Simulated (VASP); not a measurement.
VASP, PAW. Band gap of NaBr (rock salt) (no spin-orbit coupling). The mesh is coarse and the basis finite, so the quasiparticle values are not converged.

```json
[
 {"level": "r2SCAN (own cell)", "band gap (eV)": "5.02"},
 {"level": "LDA (own cell)", "band gap (eV)": "4.09"}
]
```

Question: Estimate the band gap from evGW0@PBE (starting cell), PBEsol (own cell), G0W0@PBE (starting cell) and from experiment.

Answer: 
```yaml
evGW0@PBE (starting cell): 7.18 eV
PBEsol (own cell): 4.06 eV
G0W0@PBE (starting cell): 6.72 eV
measured: "7.10 eV (as given by Aguado et al., (1998), arXiv:cond-mat/9809176)"
```

Only levels that ran to the end are used. Left out are those held back, those with too coarse a band path, GW runs whose mesh misses a band edge, hybrids' fits of cells that aren't cubic and levels without matching references; a question may draw on a part of the rest.

The compound is NaBr in the rock salt structure.
